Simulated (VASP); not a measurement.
# CsLuCdTe3 (Cmcm) in VASP: single point with r2SCAN

Aim: the single point of CsLuCdTe3 with r2SCAN.

Program: VASP 6.6.1. These are calculated values, not measurements. Logs are shortened: lines on timing, memory, paths and dates and some standing lists are left out, and cuts for length are marked.

**1. The cell of the first run**

It takes space group Cmcm (No. 63, orthorhombic). Conventional cell: a = 4.476 Å, b = 17.112 Å, c = 11.756 Å, α = 90.00°, β = 90.00°, γ = 90.00°. Cs (site symmetry m2m) has 9 Te at 3.90 to 5.36 Å and 3 Cd at 4.24 to 4.96 Å and 2 Cs at 4.48 Å and 2 Lu at 5.20 Å within 5.4 Å. Lu (site symmetry 2/m) has 6 Te at 3.08 to 3.13 Å and 4 Cd at 3.76 Å within 4.0 Å. Within 3.8 Å of Cd (site symmetry m2m) lie 4 Te at 2.78 to 2.85 Å and 4 Lu at 3.76 Å. Within 3.7 Å of Te (site symmetry m) lie 1 Cd at 2.78 Å and 2 Lu at 3.08 Å. Within 3.9 Å of Te (site symmetry m2m) lie 2 Cd at 2.85 Å and 2 Lu at 3.13 Å and 2 Cs at 3.90 Å.

**2. Single point, r2SCAN**

Contents of POSCAR:

```
CsLuCdTe3
1.0
    2.2379585038     -8.5559451415      0.0000000000
    2.2379585038      8.5559451415      0.0000000000
    0.0000000000      0.0000000000     11.7562688688
Cs Lu Cd Te
2 2 2 6
Direct
    0.2505317285      0.7494682715      0.7500000000
    0.7494682715      0.2505317285      0.2500000000
    0.0000000000      0.0000000000      0.5000000000
    0.0000000000      0.0000000000      0.0000000000
    0.5402533009      0.4597466991      0.7500000000
    0.4597466991      0.5402533009      0.2500000000
    0.6197464447      0.3802535553      0.5433142420
    0.3802535553      0.6197464447      0.0433142420
    0.3802535553      0.6197464447      0.4566857580
    0.6197464447      0.3802535553      0.9566857580
    0.9371480215      0.0628519785      0.7500000000
    0.0628519785      0.9371480215      0.2500000000
```

Contents of INCAR.step1:

```
ALGO = Normal ; EDIFF = 1E-5
ENCUT = 660 ; GGA = PE
GGA_COMPAT = False ; ISMEAR = -1
KPAR = 4 ; LASPH = True
LCHARG = False ; LREAL = False
LWAVE = True ; NBANDS = 76
NELM = 120 ; PREC = Accurate
SIGMA = 0.02
```

Contents of INCAR.step2:

```
ALGO = Normal ; EDIFF = 1E-6
ENCUT = 660 ; GGA_COMPAT = False
ISIF = 2 ; ISMEAR = -1
ISTART = 1 ; KPAR = 4
LASPH = True ; LCHARG = False
LMIXTAU = True ; LREAL = False
LWAVE = False ; METAGGA = R2SCAN
NBANDS = 76 ; NELM = 120
PREC = Accurate ; SIGMA = 0.02
```

Contents of KPOINTS:

```
k-points
0
Gamma
  6 6 2
```

Potentials or basis: VASP PAW PBE potentials, release 64 (Cs_sv, Lu, Cd, Te).

The run is started by

```
$ cat potpaw_PBE.64/Cs_sv/POTCAR potpaw_PBE.64/Lu/POTCAR potpaw_PBE.64/Cd/POTCAR potpaw_PBE.64/Te/POTCAR > POTCAR
$ cp INCAR.step1 INCAR
$ mpirun -np 4 vasp_std > vasp.out
$ cp INCAR.step2 INCAR
$ mpirun -np 4 vasp_std > vasp.out
```

OUTCAR:

```text
EDIFF = 1E-6
   ENCUT = 660
   ISIF = 2
   ISMEAR = -1
   ISTART = 1
   LASPH = True
   LREAL = False
   METAGGA = R2SCAN
   NELM = 120
   PREC = Accurate

 ion  position               nearest neighbor table
   1  0.251  0.749  0.750-
   2  0.749  0.251  0.250-
   3  0.000  0.000  0.500-   7 3.08   9 3.08   7 3.08   9 3.08  11 3.13  12 3.13   5 3.76   6 3.76
                             6 3.76   5 3.76
   4  0.000  0.000  0.000-  10 3.08   8 3.08  10 3.08   8 3.08  11 3.13  12 3.13   5 3.76   6 3.76
                             6 3.76   5 3.76
   5  0.540  0.460  0.750-   7 2.78  10 2.78  11 2.85  11 2.85   3 3.76   3 3.76   4 3.76   4 3.76

   6  0.460  0.540  0.250-   8 2.78   9 2.78  12 2.85  12 2.85   3 3.76   3 3.76   4 3.76   4 3.76

   7  0.620  0.380  0.543-   5 2.78   3 3.08   3 3.08
   8  0.380  0.620  0.043-   6 2.78   4 3.08   4 3.08
   9  0.380  0.620  0.457-   6 2.78   3 3.08   3 3.08
  10  0.620  0.380  0.957-   5 2.78   4 3.08   4 3.08
  11  0.937  0.063  0.750-   5 2.85   5 2.85   4 3.13   3 3.13
  12  0.063  0.937  0.250-   6 2.85   6 2.85   4 3.13   3 3.13

  LATTYP: Found a base centered orthorhombic cell.
 ALAT       =     4.4759170076
 B/A-ratio  =     3.8231026746
 C/A-ratio  =     2.6265609592

  Lattice vectors:

 A1 = (   2.2379585038,  -8.5559451415,   0.0000000000)
 A2 = (   2.2379585038,   8.5559451415,   0.0000000000)
 A3 = (   0.0000000000,   0.0000000000,  11.7562688688)

Analysis of symmetry for initial positions (statically):
=====================================================================
 Subroutine PRICEL returns:
 Original cell was already a primitive cell.

 Routine SETGRP: Setting up the symmetry group for a
 base centered orthorhombic supercell.

 Subroutine GETGRP returns: Found  8 space group operations
 (whereof  4 operations were pure point group operations)
 out of a pool of  8 trial point group operations.

The static configuration has the point symmetry C_2h.
 The point group associated with its full space group is D_2h.

Analysis of symmetry for dynamics (positions and initial velocities):
=====================================================================
 Subroutine PRICEL returns:
 Original cell was already a primitive cell.

 Routine SETGRP: Setting up the symmetry group for a
 base centered orthorhombic supercell.

 Subroutine GETGRP returns: Found  8 space group operations
 (whereof  4 operations were pure point group operations)
 out of a pool of  8 trial point group operations.

The dynamic configuration has the point symmetry C_2h.
 The point group associated with its full space group is D_2h.

 Subroutine INISYM returns: Found  8 space group operations
 (whereof  4 operations are pure point group operations),
 and found     1 'primitive' translations

----------------------------------------------------------------------------------------

                                     Primitive cell

  volume of cell :     450.2146

  direct lattice vectors                    reciprocal lattice vectors
     2.237958504 -8.555945142  0.000000000     0.223417905 -0.058438897  0.000000000
     2.237958504  8.555945142  0.000000000     0.223417905  0.058438897  0.000000000
     0.000000000  0.000000000 11.756268869     0.000000000  0.000000000  0.085061001

  length of vectors
     8.843791920  8.843791920 11.756268869     0.230934330  0.230934330  0.085061001

  position of ions in fractional coordinates (direct lattice)
     0.250531729  0.749468271  0.750000000
     0.749468271  0.250531729  0.250000000
     0.000000000  0.000000000  0.500000000
     0.000000000  0.000000000  0.000000000
     0.540253301  0.459746699  0.750000000
     0.459746699  0.540253301  0.250000000
     0.619746445  0.380253555  0.543314242
     0.380253555  0.619746445  0.043314242
     0.380253555  0.619746445  0.456685758
     0.619746445  0.380253555  0.956685758
     0.937148022  0.062851978  0.750000000
     0.062851978  0.937148022  0.250000000

  ion indices of the primitive-cell ions
   primitive index   ion index
                 1           1
                 2           2
                 3           3
                 4           4
                 5           5
                 6           6
                 7           7
                 8           8
                 9           9
                10          10
                11          11
                12          12

----------------------------------------------------------------------------------------

 KPOINTS: k-points

Automatic generation of k-mesh.
 Grid dimensions read from file:
 generate k-points for:    6    6    2

 Generating k-lattice:

  Cartesian coordinates                     Fractional coordinates (reciprocal lattice)
     0.037236317 -0.009739816  0.000000000     0.166666667  0.000000000  0.000000000
     0.037236317  0.009739816  0.000000000     0.000000000  0.166666667  0.000000000
     0.000000000  0.000000000  0.042530501     0.000000000  0.000000000  0.500000000

  Length of vectors
     0.038489055  0.038489055  0.042530501

  Shift w.r.t. Gamma in fractional coordinates (k-lattice)
     0.000000000  0.000000000  0.000000000

 Subroutine IBZKPT returns following result:
 ===========================================

 Found     26 irreducible k-points:

 Following reciprocal coordinates:
            Coordinates               Weight
  0.000000  0.000000  0.000000      1.000000
  0.166667  0.000000  0.000000      4.000000
  0.333333  0.000000  0.000000      4.000000
  0.500000  0.000000  0.000000      2.000000
  0.166667  0.166667  0.000000      2.000000
  0.333333  0.166667  0.000000      4.000000
[... 16 lines left out ...]
  0.333333  0.333333  0.500000      2.000000
  0.500000  0.333333  0.500000      4.000000
 [... further k-points ...]
   k-points           NKPTS =     26   k-points in BZ     NKDIM =     26   number of bands    NBANDS=     76
   number of dos      NEDOS =    301   number of ions     NIONS =     12
   total plane-waves  NPLWV = 640000
   dimension x,y,z NGX =    80 NGY =   80 NGZ =  100
   dimension x,y,z NGXF=   160 NGYF=  160 NGZF=  200
   ions per type =               2   2   2   6
   NGX,Y,Z   is equivalent  to a cutoff of  15.04, 15.04, 14.14 a.u.
   NGXF,Y,Z  is equivalent  to a cutoff of  30.08, 30.08, 28.28 a.u.
 SYSTEM =  unknown system
   PREC   = accura    normal or accurate (medium, high low for compatibility)
   ISTART =      1    job   : 0-new  1-cont  2-samecut
   ICHARG =      0    charge: 1-file 2-atom 10-const
   ISPIN  =      1    spin polarized calculation?
   LNONCOLLINEAR =      F non collinear calculations
   LSORBIT =      F    spin-orbit coupling
   LASPH  =      T    aspherical Exc in radial PAW
   ENCUT  =  660.0 eV  48.51 Ry    6.96 a.u.  18.53 18.53 24.63*2*pi/ulx,y,z
   NELM   =    120;   NELMIN=  2; NELMDL=  0     # of ELM steps
   EDIFF  = 0.1E-05   stopping-criterion for ELM
   LREAL  =      F    real-space projection
   EDIFFG = 0.1E-04   stopping-criterion for IOM
   NSW    =      0    number of steps for IOM
   IBRION =     -1    ionic relax: 0-MD 1-quasi-New 2-CG
   NFREE  =      0    steps in history (QN), initial steepest desc. (CG)
   ISIF   =      2    stress and relaxation
   ISYM   =      2    0-nonsym 1-usesym 2-fastsym
   POTIM  = 0.5000    time-step for ionic-motion
   TEBEG  =    0.0;   TEEND  =   0.0 temperature during run
   PSTRESS=    0.0 pullay stress
   NELECT =     128.0000    total number of electrons
   NUPDOWN=      -1.0000    fix difference up-down
   EMIN   =  10.00;   EMAX   =-10.00  energy-range for DOS
   EFERMI =   0.00;   METHOD = LEGACY
   ISMEAR =    -1;   SIGMA  =   0.02  broadening in eV -4-tet -1-fermi 0-gaus
   EFERMI_NEDOS =   21; number of points for ismear=-14 and -15
   IALGO  =     38    algorithm
   IMIX   =      4    mixing-type and parameters
     AMIX     =   0.40;   BMIX     =  1.00
     AMIX_MAG =   1.60;   BMIX_MAG =  1.00
  volume/ion in A,a.u.               =      37.52       253.18
  Fermi-wavevector in a.u.,A,eV,Ry     =   1.076478  2.034248 15.766485  1.158804
  Thomas-Fermi vector in A             =   2.212363
   LORBIT       =      0    0 simple, 1 ext, 2 COOP (PROOUT), +10 PAW based schemes
   METAGGA = R2SCAN    functional components
   LHFCALC =     F    Hartree Fock is set to
   AEXX    =    0.0000 exact exchange contribution
   IVDW    =     0    specifies the selected vdW correction
   LEPSILON=     F    determine dielectric tensor
   LRPA    =     F    only Hartree local field effects (RPA)
 non-spin polarized calculation
  energy-cutoff  :      660.00
  volume of cell :      450.21
 maximum number of plane-waves:     17411
 NGX is ok and might be reduce to    80
   NGX = 37   NGY = 37   NGZ = 49

 number of electron     127.9999994 magnetization

 Free energy of the ion-electron system (eV)
  ---------------------------------------------------
  ext. energy  EPLUGINS =         0.00000000
  ---------------------------------------------------
  free energy    TOTEN  =      -333.86891331 eV

  energy without entropy =     -333.86891331  energy(sigma->0) =     -333.86891331

 E-fermi :   3.0566     XC(G=0):  -9.0078

 val. band max:        2.5042443150   @ k =   0.0000   0.0000   0.0000
 cond. band min:       4.4086987876   @ k =   0.5000   0.5000   0.0000
 fundamental gap:      1.9044544726
 Fermi energy:         3.0566340081

 k-point     1 :       0.0000    0.0000    0.0000
  band No.  band energies     occupation
      1     -55.7010      2.00000
      2     -55.7010      2.00000
      3     -25.7471      2.00000
      4     -25.7454      2.00000
      5     -25.6516      2.00000
      6     -25.6516      2.00000
[... 68 lines left out ...]
     75       6.5768      0.00000
     76       6.7071      0.00000

 k-point     2 :       0.1667    0.0000    0.0000
  band No.  band energies     occupation
      1     -55.7009      2.00000
      2     -55.7009      2.00000
      3     -25.7467      2.00000
      4     -25.7451      2.00000
      5     -25.6505      2.00000
      6     -25.6505      2.00000
[... 1730 lines left out ...]
 k-point    24 :       0.5000    0.3333    0.5000
  band No.  band energies     occupation
      1     -55.7009      2.00000
      2     -55.7009      2.00000
      3     -25.7459      2.00000
      4     -25.7459      2.00000
      5     -25.6505      2.00000
      6     -25.6505      2.00000
[... 68 lines left out ...]
     75       6.9472      0.00000
     76       6.9575      0.00000

 [... further k-points ...]
[... 5 lines left out ...]
  --------------------------------------------------------------------------------------
  -------------------------------------------------------------------------------------
  Total        0.3764210      0.3904552      0.4625814      0.0000000      0.0000000      0.0000000
  in kB        1.3395685      1.3895118      1.6461871      0.0000000      0.0000000      0.0000000
  external PRESSURE =       1.4584225 kB  Pullay stress =       0.0000000 kB

 VOLUME and BASIS-vectors are now :
 -----------------------------------------------------------------------------
  energy-cutoff  :      660.00
  volume of cell :      450.21
      direct lattice vectors                 reciprocal lattice vectors
     2.237958504 -8.555945142  0.000000000     0.223417905 -0.058438897  0.000000000
     2.237958504  8.555945142  0.000000000     0.223417905  0.058438897  0.000000000
     0.000000000  0.000000000 11.756268869     0.000000000  0.000000000  0.085061001

 POSITION                                       TOTAL-FORCE (eV/Angst)
 -----------------------------------------------------------------------------------
      2.23796      4.26887      8.81720         0.000000     -0.003442     -0.000000
      2.23796     -4.26887      2.93907         0.000000      0.003442     -0.000000
      0.00000      0.00000      5.87813         0.000000      0.000000     -0.000000
      0.00000      0.00000      0.00000         0.000000      0.000000     -0.000000
      2.23796     -0.68881      8.81720         0.000000      0.002626     -0.000000
      2.23796      0.68881      2.93907         0.000000     -0.002626     -0.000000
      2.23796     -2.04909      6.38735         0.000000     -0.029300     -0.016449
      2.23796      2.04909      0.50921         0.000000      0.029300     -0.016449
      2.23796      2.04909      5.36892         0.000000      0.029300      0.016449
      2.23796     -2.04909     11.24705         0.000000     -0.029300      0.016449
      2.23796     -7.48043      8.81720         0.000000      0.026364      0.000000
      2.23796      7.48043      2.93907         0.000000     -0.026364     -0.000000
 -----------------------------------------------------------------------------------
    total drift:                                0.000000     -0.000000     -0.000000

  FREE ENERGIE OF THE ION-ELECTRON SYSTEM (eV)
  ---------------------------------------------------
  free  energy   TOTEN  =      -333.8689133148 eV

  energy  without entropy=     -333.8689133148  energy(sigma->0) =     -333.86891331
```

Wall time 86 min (4 MPI ranks of Intel Xeon Platinum 8488C (Sapphire Rapids), shared host); peak memory 2.2 GiB.

Results:

| Quantity | Value |
| --- | --- |
| Free energy | -333.8689 eV |
| Pressure | 0.1 GPa |
| Largest force | 0.034 eV/Å |
| Band gap on the k mesh | 1.90 eV (least direct gap 1.93 eV) |

Forces on the atoms (eV/Å):
```
Cs   0.000 -0.003  0.000
Cs   0.000  0.003  0.000
Lu   0.000  0.000  0.000
Lu   0.000  0.000  0.000
Cd   0.000  0.003  0.000
Cd   0.000 -0.003  0.000
Te   0.000 -0.029 -0.016
Te   0.000  0.029 -0.016
Te   0.000  0.029  0.016
Te   0.000 -0.029  0.016
Te   0.000  0.026  0.000
Te   0.000 -0.026  0.000
```

Caveat: the PAW data sets were made with another functional, which shifts forces and pressure a little; spin-orbit coupling is left out, which moves the levels of the heavy elements.
